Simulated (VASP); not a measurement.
# O (R-3m) in VASP: single point with r2SCAN

Aim: the single point of O with r2SCAN.

Everything below comes from runs of VASP 6.6.1. Logs are shortened: lines on timing, memory, paths and dates and some standing lists are left out, and cuts for length are marked.

### 1 The cell of the first run

It takes space group R-3m (No. 166, trigonal). Conventional cell: a = 2.847 Å, b = 2.847 Å, c = 10.225 Å, α = 90.00°, β = 90.00°, γ = 120.00°. Within 1.6 Å of O (site symmetry 3m) lie 1 O at 1.18 Å.

### 2 Single point, r2SCAN

POSCAR reads:

```
O
1.0
    1.4233490221      0.8217709410      3.4083000000
   -1.4233490221      0.8217709410      3.4083000000
    0.0000000000     -1.6435418821      3.4083000000
O
2
Direct
    0.0577000000      0.0577000000      0.0577000000
    0.9423000000      0.9423000000      0.9423000000
```

INCAR.step1 reads:

```
  PREC = Accurate
  ENCUT = 520
  ISMEAR = 0
  SIGMA = 0.15
  LREAL = False
  LASPH = True
  NELM = 100
  NBANDS = 13
  GGA = PE
  ALGO = Normal
  EDIFF = 1E-4
  LWAVE = True
  LCHARG = False
```

INCAR.step2 reads:

```
  PREC = Accurate
  ENCUT = 520
  EDIFF = 1E-6
  ISMEAR = 0
  SIGMA = 0.15
  LREAL = False
  LASPH = True
  NELM = 100
  ALGO = Normal
  ISIF = 2
  LWAVE = False
  LCHARG = True
  METAGGA = R2SCAN
  LMIXTAU = True
  LELF = True
  LVHAR = True
  NBANDS = 13
  ISTART = 1
```

KPOINTS reads:

```
regular mesh
0
Gamma
  21 21 21
```

Potentials or basis: VASP PAW PBE potentials, release 64 (O).

On the command line:

```sh
> cat potpaw_PBE.64/O/POTCAR > POTCAR
> cp INCAR.step1 INCAR
> mpirun -np 1 vasp_std > vasp.out
> cp INCAR.step2 INCAR
> mpirun -np 1 vasp_std > vasp.out
```

OUTCAR:

```text
PREC = Accurate
   ENCUT = 520
   EDIFF = 1E-6
   ISMEAR = 0
   LREAL = False
   LASPH = True
   NELM = 100
   ISIF = 2
   METAGGA = R2SCAN
   ISTART = 1

 ion  position               nearest neighbor table
   1  0.058  0.058  0.058-   2 1.18
   2  0.942  0.942  0.942-   1 1.18

  LATTYP: Found a trigonal (rhomboedric) cell.
 ALAT       =     3.7838788046
 COS(alpha) =     0.7170052526

  Lattice vectors:

 A1 = (   1.4233490221,   0.8217709410,   3.4083000000)
 A2 = (  -1.4233490221,   0.8217709410,   3.4083000000)
 A3 = (   0.0000000000,  -1.6435418821,   3.4083000000)

Analysis of symmetry for initial positions (statically):
=====================================================================
 Subroutine PRICEL returns:
 Original cell was already a primitive cell.

 Routine SETGRP: Setting up the symmetry group for a
 trigonal (rhombohedral) supercell.

 Subroutine GETGRP returns: Found 12 space group operations
 (whereof 12 operations were pure point group operations)
 out of a pool of 12 trial point group operations.

The static configuration has the point symmetry D_3d.

Analysis of symmetry for dynamics (positions and initial velocities):
=====================================================================
 Subroutine PRICEL returns:
 Original cell was already a primitive cell.

 Routine SETGRP: Setting up the symmetry group for a
 trigonal (rhombohedral) supercell.

 Subroutine GETGRP returns: Found 12 space group operations
 (whereof 12 operations were pure point group operations)
 out of a pool of 12 trial point group operations.

The dynamic configuration has the point symmetry D_3d.

 Subroutine INISYM returns: Found 12 space group operations
 (whereof 12 operations are pure point group operations),
 and found     1 'primitive' translations

----------------------------------------------------------------------------------------

                                     Primitive cell

  volume of cell :      23.9195

  direct lattice vectors                    reciprocal lattice vectors
     1.423349022  0.821770941  3.408300000     0.351284184  0.202814018  0.097800467
    -1.423349022  0.821770941  3.408300000    -0.351284184  0.202814018  0.097800467
     0.000000000 -1.643541882  3.408300000     0.000000000 -0.405628037  0.097800467

  length of vectors
     3.783878805  3.783878805  3.783878805     0.417251765  0.417251765  0.417251765

[... 89 lines left out ...]
   TEBEG  =    0.0;   TEEND  =   0.0 temperature during run
   PSTRESS=    0.0 pullay stress
   NELECT =      12.0000    total number of electrons
   NUPDOWN=      -1.0000    fix difference up-down
   EMIN   =  10.00;   EMAX   =-10.00  energy-range for DOS
   EFERMI =   0.00;   METHOD = LEGACY
   ISMEAR =     0;   SIGMA  =   0.15  broadening in eV -4-tet -1-fermi 0-gaus
   EFERMI_NEDOS =   21; number of points for ismear=-14 and -15
   IALGO  =     38    algorithm
   IMIX   =      4    mixing-type and parameters
     AMIX     =   0.40;   BMIX     =  1.00
     AMIX_MAG =   1.60;   BMIX_MAG =  1.00
  volume/ion in A,a.u.               =      11.96        80.71
  Fermi-wavevector in a.u.,A,eV,Ry     =   1.300823  2.458199 23.022964  1.692140
  Thomas-Fermi vector in A             =   2.431997
   LORBIT       =      0    0 simple, 1 ext, 2 COOP (PROOUT), +10 PAW based schemes
   METAGGA = R2SCAN    functional components
   LHFCALC =     F    Hartree Fock is set to
   AEXX    =    0.0000 exact exchange contribution
   IVDW    =     0    specifies the selected vdW correction
   LEPSILON=     F    determine dielectric tensor
   LRPA    =     F    only Hartree local field effects (RPA)
 non-spin polarized calculation
 Gauss-broadening in eV      SIGMA  =   0.15
  energy-cutoff  :      520.00
  volume of cell :       23.92
 maximum number of plane-waves:       657
   NGX = 15   NGY = 15   NGZ = 15

 number of electron      11.9999999 magnetization

 Free energy of the ion-electron system (eV)
  ---------------------------------------------------
  ext. energy  EPLUGINS =         0.00000000
  ---------------------------------------------------
  free energy    TOTEN  =       -10.96981853 eV

  energy without entropy =      -10.94785312  energy(sigma->0) =      -10.95883583

 E-fermi :   0.0812     XC(G=0):  -9.7486

 val. band max:        0.0809282926   @ k =  -0.0476   0.4286   0.0476
 cond. band min:       0.0862640042   @ k =  -0.1429   0.0952  -0.0000
 fundamental gap:      0.0053357116
 Fermi energy:         0.0811759445

 k-point     1 :       0.0000    0.0000    0.0000
  band No.  band energies     occupation
      1     -29.4713      2.00000
      2     -14.7590      2.00000
      3      -9.3893      2.00000
      4      -6.8049      2.00000
      5      -6.8049      2.00000
      6       0.6730      0.00000
      7       0.6730      0.00000
      8       8.9704      0.00000
      9      12.5728      0.00000
     10      15.9773      0.00000
     11      19.7877      0.00000
     12      22.4112      0.00000
     13      22.4112      0.00000
[... 354 lines left out ...]
  band No.  band energies     occupation
      1     -29.1468      2.00000
      2     -14.5954      2.00000
      3      -9.1088      2.00000
      4      -8.0666      2.00000
      5      -7.1906      2.00000
      6      -0.5804      2.00000
      7       0.1885      0.31159
      8      11.4817      0.00000
      9      12.9090      0.00000
     10      15.0138      0.00000
     11      18.1146      0.00000
     12      19.6400      0.00000
     13      22.4176      0.00000

 [... further k-points ...]

------------------------ aborting loop because EDIFF is reached ----------------------------------------

  FORCE on cell =-STRESS in cart. coord.  units (eV):
  Direction    XX          YY          ZZ          XY          YZ          ZX
  --------------------------------------------------------------------------------------
  -------------------------------------------------------------------------------------
  Total       -1.4107548     -1.4107548      5.1153788      0.0000000     -0.0000000      0.0000000
  in kB      -94.4954456    -94.4954456    342.6392637      0.0000000     -0.0000000      0.0000000
  external PRESSURE =      51.2161242 kB  Pullay stress =       0.0000000 kB

 VOLUME and BASIS-vectors are now :
 -----------------------------------------------------------------------------
  energy-cutoff  :      520.00
  volume of cell :       23.92
      direct lattice vectors                 reciprocal lattice vectors
     1.423349022  0.821770941  3.408300000     0.351284184  0.202814018  0.097800467
    -1.423349022  0.821770941  3.408300000    -0.351284184  0.202814018  0.097800467
     0.000000000 -1.643541882  3.408300000     0.000000000 -0.405628037  0.097800467

 POSITION                                       TOTAL-FORCE (eV/Angst)
 -----------------------------------------------------------------------------------
      0.00000     -0.00000      0.58998         0.000000     -0.000000      3.792639
      0.00000     -0.00000      9.63492         0.000000      0.000000     -3.792639
 -----------------------------------------------------------------------------------
    total drift:                                0.000000     -0.000000      0.000000

  FREE ENERGIE OF THE ION-ELECTRON SYSTEM (eV)
  ---------------------------------------------------
  free  energy   TOTEN  =       -10.9698185311 eV

  energy  without entropy=      -10.9478531220  energy(sigma->0) =      -10.95883583
```

OUTCAR.step1:

```text
PREC = Accurate
   ENCUT = 520
   ISMEAR = 0
   LREAL = False
   LASPH = True
[... 606 lines left out ...]
      0.00000     -0.00000      0.58998         0.000000     -0.000000      4.295208
      0.00000     -0.00000      9.63492         0.000000      0.000000     -4.295208
 -----------------------------------------------------------------------------------
    total drift:                                0.000000     -0.000000      0.000000

  FREE ENERGIE OF THE ION-ELECTRON SYSTEM (eV)
  ---------------------------------------------------
  free  energy   TOTEN  =        -9.3020765308 eV

  energy  without entropy=       -9.2794076588  energy(sigma->0) =       -9.29074209
```

Run time: 8.9 min. Hardware: 1 thread of Intel Xeon 6975P-C (Granite Rapids), shared host; peak memory 0.31 GiB.

Results:

| Item | Value |
| --- | --- |
| Free energy | -10.9698 eV |
| Pressure | 5.1 GPa |
| Largest force | 3.793 eV/Å |
| Band gap on the k mesh | zero (bands 6 and 7 overlap by 1.31 eV) |

Forces on the atoms (eV/Å):
```
O    0.000  0.000  3.793
O    0.000  0.000 -3.793
```

Levels at points of the mesh, in eV from the Fermi level:
```
           k point  band 3  band 4  band 5  band 6  band 7  band 8  band 9  band 10
(0.00, 0.00, 0.00)   -9.47   -6.89   -6.89    0.59    0.59    8.89   12.49    15.90
```

Caveat: the standard files for N, O and F lose accuracy on very short bonds; spin is off for a triplet molecule; the stress differs along the axes, from -9 to 34 GPa; the PAW data sets were made with another functional, which shifts forces and pressure a little.
